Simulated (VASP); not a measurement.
# GdTl in VASP: a series of runs

Runs on GdTl. Level: LDA. Tasks: single point.

All numbers are computed with VASP 6.6.1; they aren't measurements. Logs are shortened: lines on timing, memory, paths and dates and some standing lists are left out, and cuts for length are marked.

### Step 1. The cell of the first run

The structure is tetragonal, space group P4mm (No. 99). The conventional cell has a = 3.814 Å, b = 3.814 Å, c = 3.814 Å, α = 90.00°, β = 90.00°, γ = 90.00°. Within 4.3 Å of Gd (site symmetry 4mm) lie 8 Tl at 3.26 to 3.35 Å and 6 Gd at 3.81 Å. Within 4.3 Å of Tl (site symmetry 4mm) lie 8 Gd at 3.26 to 3.35 Å and 6 Tl at 3.81 Å.

### Step 2. Single point, LDA, collinear spin, ferromagnetic start (atom 2 (Tl) moved by [0.08, 0.0, 0.0] A)

File INCAR:

```
PREC = Accurate ; ENCUT = 520
EDIFF = 1E-6 ; ISMEAR = -1
SIGMA = 0.05 ; LREAL = False
LASPH = True ; NELM = 150
ALGO = Normal ; ISIF = 2
LWAVE = False ; LCHARG = False
ISPIN = 2 ; MAGMOM = 7 0
LORBIT = 11 ; LMAXMIX = 6
GGA = CA ; NBANDS = 26
```

File KPOINTS:

```
regular mesh
0
Gamma
  10 10 10
```

File POSCAR:

```
GdTl
1.0
    3.8135648500      0.0000000000      0.0000000000
    0.0000000000      3.8135648500      0.0000000000
    0.0000000000      0.0000000000      3.8135648500
Gd Tl
1 1
Direct
    0.0000000000      0.0000000000      0.0000000000
    0.5209777474      0.5000000000      0.5000000000
```

Potentials or basis: VASP PAW PBE potentials, release 64 (Gd, Tl_d).

Command:

```bash
cat potpaw_PBE.64/Gd/POTCAR potpaw_PBE.64/Tl_d/POTCAR > POTCAR
mpirun -np 1 vasp_std > vasp.out
```

OUTCAR:

```text
PREC = Accurate
   ENCUT = 520
   EDIFF = 1E-6
   ISMEAR = -1
   LREAL = False
   LASPH = True
   NELM = 150
   ISIF = 2
   ISPIN = 2
   LORBIT = 11
   GGA = CA

 ion  position               nearest neighbor table
   1  0.000  0.000  0.000-   2 3.26   2 3.26   2 3.26   2 3.26   2 3.35   2 3.35   2 3.35   2 3.35

   2  0.521  0.500  0.500-   1 3.26   1 3.26   1 3.26   1 3.26   1 3.35   1 3.35   1 3.35   1 3.35

  LATTYP: Found a simple cubic cell.
 ALAT       =     3.8135648500

  Lattice vectors:

 A1 = (   3.8135648500,   0.0000000000,   0.0000000000)
 A2 = (   0.0000000000,   3.8135648500,   0.0000000000)
 A3 = (   0.0000000000,   0.0000000000,   3.8135648500)

Analysis of symmetry for initial positions (statically):
=====================================================================
 Subroutine PRICEL returns:
 Original cell was already a primitive cell.

 Routine SETGRP: Setting up the symmetry group for a
 simple cubic supercell.

 Subroutine GETGRP returns: Found  8 space group operations
 (whereof  8 operations were pure point group operations)
 out of a pool of 48 trial point group operations.

The static configuration has the point symmetry C_4v.

Analysis of symmetry for dynamics (positions and initial velocities):
=====================================================================
 Subroutine PRICEL returns:
 Original cell was already a primitive cell.

 Routine SETGRP: Setting up the symmetry group for a
 simple cubic supercell.

 Subroutine GETGRP returns: Found  8 space group operations
 (whereof  8 operations were pure point group operations)
 out of a pool of 48 trial point group operations.

The dynamic configuration has the point symmetry C_4v.

Analysis of structural, dynamic, and magnetic symmetry:
=====================================================================
 Subroutine PRICEL returns:
 Original cell was already a primitive cell.

 Routine SETGRP: Setting up the symmetry group for a
 simple cubic supercell.

 Subroutine GETGRP returns: Found  8 space group operations
 (whereof  8 operations were pure point group operations)
 out of a pool of 48 trial point group operations.

The overall configuration has the point symmetry C_4v.

 Subroutine INISYM returns: Found  8 space group operations
 (whereof  8 operations are pure point group operations),
 and found     1 'primitive' translations

----------------------------------------------------------------------------------------

                                     Primitive cell

  volume of cell :      55.4617

  direct lattice vectors                    reciprocal lattice vectors
     3.813564850  0.000000000  0.000000000     0.262221842  0.000000000  0.000000000
     0.000000000  3.813564850  0.000000000     0.000000000  0.262221842  0.000000000
     0.000000000  0.000000000  3.813564850     0.000000000  0.000000000  0.262221842

  length of vectors
     3.813564850  3.813564850  3.813564850     0.262221842  0.262221842  0.262221842

  position of ions in fractional coordinates (direct lattice)
     0.000000000  0.000000000  0.000000000
     0.520977747  0.500000000  0.500000000

  ion indices of the primitive-cell ions
   primitive index   ion index
                 1           1
                 2           2

----------------------------------------------------------------------------------------

 KPOINTS: regular mesh

Automatic generation of k-mesh.
 Grid dimensions read from file:
 generate k-points for:   10   10   10

 Generating k-lattice:

  Cartesian coordinates                     Fractional coordinates (reciprocal lattice)
     0.026222184  0.000000000  0.000000000     0.100000000  0.000000000  0.000000000
     0.000000000  0.026222184  0.000000000     0.000000000  0.100000000  0.000000000
     0.000000000  0.000000000  0.026222184     0.000000000  0.000000000  0.100000000

  Length of vectors
     0.026222184  0.026222184  0.026222184

  Shift w.r.t. Gamma in fractional coordinates (k-lattice)
     0.000000000  0.000000000  0.000000000

 Subroutine IBZKPT returns following result:
 ===========================================

 Found    126 irreducible k-points:

 Following reciprocal coordinates:
            Coordinates               Weight
  0.000000  0.000000  0.000000      1.000000
  0.100000  0.000000  0.000000      2.000000
  0.000000  0.100000  0.000000      4.000000
  0.200000  0.000000  0.000000      2.000000
  0.000000  0.200000  0.000000      4.000000
  0.300000  0.000000  0.000000      2.000000
[... 16 lines left out ...]
  0.500000  0.100000  0.000000      4.000000
  0.000000  0.500000  0.100000      4.000000
 [... further k-points ...]
   k-points           NKPTS =    126   k-points in BZ     NKDIM =    126   number of bands    NBANDS=     26
   number of dos      NEDOS =    301   number of ions     NIONS =      2
   total plane-waves  NPLWV =  21952
   dimension x,y,z NGX =    28 NGY =   28 NGZ =   28
   dimension x,y,z NGXF=    56 NGYF=   56 NGZF=   56
   ions per type =               1   1
   NGX,Y,Z   is equivalent  to a cutoff of  12.21, 12.21, 12.21 a.u.
   NGXF,Y,Z  is equivalent  to a cutoff of  24.41, 24.41, 24.41 a.u.
 SYSTEM =  unknown system
   PREC   = accura    normal or accurate (medium, high low for compatibility)
   ISTART =      0    job   : 0-new  1-cont  2-samecut
   ICHARG =      2    charge: 1-file 2-atom 10-const
   ISPIN  =      2    spin polarized calculation?
   LNONCOLLINEAR =      F non collinear calculations
   LSORBIT =      F    spin-orbit coupling
   LASPH  =      T    aspherical Exc in radial PAW
   ENCUT  =  520.0 eV  38.22 Ry    6.18 a.u.   7.09  7.09  7.09*2*pi/ulx,y,z
   NELM   =    150;   NELMIN=  2; NELMDL= -5     # of ELM steps
   EDIFF  = 0.1E-05   stopping-criterion for ELM
   LREAL  =      F    real-space projection
   EDIFFG = 0.1E-04   stopping-criterion for IOM
   NSW    =      0    number of steps for IOM
   IBRION =     -1    ionic relax: 0-MD 1-quasi-New 2-CG
   NFREE  =      0    steps in history (QN), initial steepest desc. (CG)
   ISIF   =      2    stress and relaxation
   ISYM   =      2    0-nonsym 1-usesym 2-fastsym
   POTIM  = 0.5000    time-step for ionic-motion
   TEBEG  =    0.0;   TEEND  =   0.0 temperature during run
   PSTRESS=    0.0 pullay stress
   NELECT =      31.0000    total number of electrons
   NUPDOWN=      -1.0000    fix difference up-down
   EMIN   =  10.00;   EMAX   =-10.00  energy-range for DOS
   EFERMI =   0.00;   METHOD = LEGACY
   ISMEAR =    -1;   SIGMA  =   0.05  broadening in eV -4-tet -1-fermi 0-gaus
   EFERMI_NEDOS =   21; number of points for ismear=-14 and -15
   IALGO  =     38    algorithm
   IMIX   =      4    mixing-type and parameters
     AMIX     =   0.40;   BMIX     =  1.00
     AMIX_MAG =   1.60;   BMIX_MAG =  1.00
  volume/ion in A,a.u.               =      27.73       187.14
  Fermi-wavevector in a.u.,A,eV,Ry     =   1.348541  2.548374 24.743061  1.818564
  Thomas-Fermi vector in A             =   2.476202
   LORBIT       =     11    0 simple, 1 ext, 2 COOP (PROOUT), +10 PAW based schemes
   GGA     = CA    functional components
   LHFCALC =     F    Hartree Fock is set to
   AEXX    =    0.0000 exact exchange contribution
   IVDW    =     0    specifies the selected vdW correction
   LEPSILON=     F    determine dielectric tensor
   LRPA    =     F    only Hartree local field effects (RPA)
 spin polarized calculation
  energy-cutoff  :      520.00
  volume of cell :       55.46
 maximum number of plane-waves:      1510
   NGX = 15   NGY = 15   NGZ = 15

 number of electron      30.9999995 magnetization       7.1582516

 Free energy of the ion-electron system (eV)
  ---------------------------------------------------
  ext. energy  EPLUGINS =         0.00000000
  ---------------------------------------------------
  free energy    TOTEN  =       -15.60720209 eV

  energy without entropy =      -15.59037237  energy(sigma->0) =      -15.59878723

 E-fermi :   5.2837     XC(G=0): -10.8767

 val. band max:        5.2814361578   @ k =   0.5000   0.2000   0.0000
 cond. band min:       5.3060963091   @ k =   0.5000   0.1000   0.1000
 fundamental gap:      0.0246601513
 Fermi energy:         5.2837202526

 spin component 1

 k-point     1 :       0.0000    0.0000    0.0000
  band No.  band energies     occupation
      1     -39.6259      1.00000
      2     -17.1527      1.00000
      3     -17.1527      1.00000
      4     -17.1521      1.00000
      5      -6.2504      1.00000
      6      -6.2484      1.00000
[... 18 lines left out ...]
     25       8.8189      0.00000
     26      10.3207      0.00000
[... 644 lines left out ...]
      4     -17.1321      1.00000
      5      -6.1967      1.00000
      6      -6.1009      1.00000
[... 18 lines left out ...]
     25      12.8723      0.00000
     26      13.2947      0.00000

 [... further k-points ...]

 spin component 2

 k-point     1 :       0.0000    0.0000    0.0000
  band No.  band energies     occupation
      1     -36.7772      1.00000
      2     -15.0263      1.00000
      3     -15.0263      1.00000
      4     -15.0262      1.00000
      5      -6.2458      1.00000
      6      -6.2440      1.00000
[... 18 lines left out ...]
     25       9.7780      0.00000
     26      10.8425      0.00000
[... 644 lines left out ...]
      4     -15.0020      1.00000
      5      -6.1942      1.00000
      6      -6.0877      1.00000
[... 18 lines left out ...]
     25      13.2493      0.00000
     26      13.7826      0.00000

 [... further k-points ...]
[... 5 lines left out ...]
  --------------------------------------------------------------------------------------
  -------------------------------------------------------------------------------------
  Total       -1.1912495     -1.1761228     -1.1761228      0.0000000     -0.0000000      0.0000000
  in kB      -34.4127917    -33.9758109    -33.9758109      0.0000000     -0.0000000      0.0000000
  external PRESSURE =     -34.1214711 kB  Pullay stress =       0.0000000 kB

 VOLUME and BASIS-vectors are now :
 -----------------------------------------------------------------------------
  energy-cutoff  :      520.00
  volume of cell :       55.46
      direct lattice vectors                 reciprocal lattice vectors
     3.813564850  0.000000000  0.000000000     0.262221842  0.000000000  0.000000000
     0.000000000  3.813564850  0.000000000     0.000000000  0.262221842  0.000000000
     0.000000000  0.000000000  3.813564850     0.000000000  0.000000000  0.262221842

 POSITION                                       TOTAL-FORCE (eV/Angst)
 -----------------------------------------------------------------------------------
      0.00000      0.00000      0.00000         0.163757      0.000000     -0.000000
      1.98678      1.90678      1.90678        -0.163757     -0.000000      0.000000
 -----------------------------------------------------------------------------------
    total drift:                                0.000391     -0.000000      0.000002

  FREE ENERGIE OF THE ION-ELECTRON SYSTEM (eV)
  ---------------------------------------------------
  free  energy   TOTEN  =       -15.6072020938 eV

  energy  without entropy=      -15.5903723652  energy(sigma->0) =      -15.59878723

 total charge

# of ion       s       p       d       f       tot
--------------------------------------------------
    1        2.034   5.559   0.505   7.093  15.191
    2        1.083   0.675   9.600   0.000  11.358
--------------------------------------------------
tot          3.117   6.234  10.106   7.093  26.550

 magnetization (x)

# of ion       s       p       d       f       tot
--------------------------------------------------
    1       -0.000  -0.054   0.153   6.690   6.788
    2       -0.010  -0.006   0.005   0.000  -0.010
--------------------------------------------------
tot         -0.010  -0.060   0.158   6.690   6.778
```

It took 10 min on 1 thread of Intel Xeon Platinum 8259CL at 2.50GHz (Skylake/Cascade Lake), shared host; peak memory 0.4 GiB.

What came out:

```yaml
Free_energy: -15.6072 eV
Pressure: -3.4 GPa
Largest_force: 0.164 eV/Å
Net_moment: 7.16 μB per cell
Site_moments: Gd +6.79; Tl -0.01 μB
Valence_electrons_inside_the_program's_atomic_spheres: Gd 15.19; Tl 11.36
```

Forces on the atoms (eV/Å):
```
Gd   0.164  0.000  0.000
Tl  -0.164  0.000  0.000
```

Levels at points of the mesh, in eV from the Fermi level:
Spin up:
```csv
k point,band 17,band 18,band 19,band 20,band 21,band 22
"(0.00, 0.00, 0.00)",-4.36,-0.37,-0.35,3.19,3.19,3.26
"(0.50, 0.00, 0.00)",-4.35,-4.09,-0.21,0.46,0.46,3.39
"(0.00, 0.50, 0.00)",-4.35,-4.09,-0.20,0.45,0.47,3.40
"(0.50, 0.50, 0.00)",-4.37,-1.13,-1.12,-0.28,2.25,2.27
"(0.00, 0.50, 0.50)",-4.37,-1.11,-1.11,-0.30,2.26,2.26
"(0.50, 0.50, 0.50)",-3.75,-2.56,-2.56,-2.53,4.60,4.60
```
Spin down:
```
           k point  band 9  band 10  band 11  band 12  band 13  band 14  band 15  band 16
(0.00, 0.00, 0.00)  -11.32    -8.69     0.22     0.25     0.25     0.31     0.31     0.31
(0.50, 0.00, 0.00)  -11.27    -6.56    -3.74     0.26     0.29     0.35     0.35     0.38
(0.00, 0.50, 0.00)  -11.27    -6.55    -3.75     0.26     0.29     0.35     0.35     0.38
(0.50, 0.50, 0.00)  -11.11    -6.30    -0.99    -0.98     0.24     0.29     0.30     0.36
(0.00, 0.50, 0.50)  -11.11    -6.31    -0.98    -0.98     0.24     0.30     0.30     0.36
(0.50, 0.50, 0.50)  -11.11    -4.55    -2.26    -2.26    -2.24     0.32     0.32     0.32
```

Caveat: the cell differs from its parent crystal (atom 2 (Tl) moved by [0.08, 0.0, 0.0] A); the cell stands under tension; the PAW data sets were made with another functional, which shifts forces and pressure a little; spin-orbit coupling is left out, which moves the levels of the heavy elements; semilocal functionals describe open f shells poorly, which spoils levels, moments and volumes. The state reached can hang on the start; a lower one may exist.

### Step 3. Single point, LDA, collinear spin, ferromagnetic start

File INCAR:

```
ALGO     = Normal         # electronic algorithm
EDIFF    = 1E-6           # SCF threshold, eV
ENCUT    = 520            # plane-wave cutoff, eV
GGA      = CA             # functional
ISIF     = 2              # what is computed and relaxed
ISMEAR   = -1             # smearing method
ISPIN    = 2              # spin polarisation
LASPH    = T              # aspherical terms in the spheres
LCHARG   = F              # write CHGCAR
LMAXMIX  = 6              # l up to which the mixer works
LORBIT   = 11             # projections on sites
LREAL    = F              # projectors in reciprocal space
LWAVE    = F              # write WAVECAR
MAGMOM   = 7 0            # initial moments
NBANDS   = 26             # bands
NELM     = 150            # most SCF steps
PREC     = Accurate       # precision mode
SIGMA    = 0.05           # smearing width, eV
```

File KPOINTS:

```
k-points
0
Gamma
  10 10 10
```

POSCAR, as its differences from that of step 2:

```diff
@@ -9,2 +9,2 @@
     0.0000000000      0.0000000000      0.0000000000
-    0.5209777474      0.5000000000      0.5000000000
+    0.5000000000      0.5000000000      0.5000000000
```

Potentials or basis: VASP PAW PBE potentials, release 64 (Gd, Tl_d).

Command:

```bash
cat potpaw_PBE.64/Gd/POTCAR potpaw_PBE.64/Tl_d/POTCAR > POTCAR
mpirun -np 1 vasp_std > vasp.out
```

Wall time 86 s (1 thread of Intel Xeon 6975P-C (Granite Rapids), shared host); peak memory 0.26 GiB.

It converged, with:

```
Free energy                                           : -15.6137 eV
Pressure                                              : -3.5 GPa
Net moment                                            : 7.16 μB per cell
Site moments                                          : Gd +6.79; Tl -0.01 μB
Valence electrons inside the program's atomic spheres : Gd 15.19; Tl 11.36
```

Levels at points of the mesh, in eV from the Fermi level:
Spin up:
```csv
k point,band 17,band 18,band 19,band 20,band 21,band 22
"(0.00, 0.00, 0.00)",-4.36,-0.35,-0.35,3.22,3.22,3.22
"(0.50, 0.00, 0.00)",-4.35,-4.09,-0.21,0.46,0.46,3.39
"(0.50, 0.50, 0.00)",-4.37,-1.11,-1.11,-0.30,2.26,2.26
"(0.50, 0.50, 0.50)",-3.73,-2.56,-2.56,-2.56,4.61,4.61
```
Spin down:
```
           k point  band 8  band 9  band 10  band 11  band 12  band 13  band 14  band 15  band 16  band 17
(0.00, 0.00, 0.00)  -11.32  -11.32    -8.69     0.25     0.25     0.25     0.31     0.31     0.31     0.35
(0.50, 0.00, 0.00)  -11.30  -11.26    -6.55    -3.75     0.26     0.29     0.35     0.35     0.38     0.44
(0.50, 0.50, 0.00)  -11.40  -11.11    -6.30    -0.98    -0.98     0.24     0.30     0.30     0.36     0.43
(0.50, 0.50, 0.50)  -11.10  -11.10    -4.54    -2.26    -2.26    -2.26     0.32     0.32     0.32     0.41
```

Caveat: the cell stands under tension; the PAW data sets were made with another functional, which shifts forces and pressure a little; spin-orbit coupling is left out, which moves the levels of the heavy elements; semilocal functionals describe open f shells poorly, which spoils levels, moments and volumes. The state reached can hang on the start; a lower one may exist.

(Continued in part 2 of 2.)
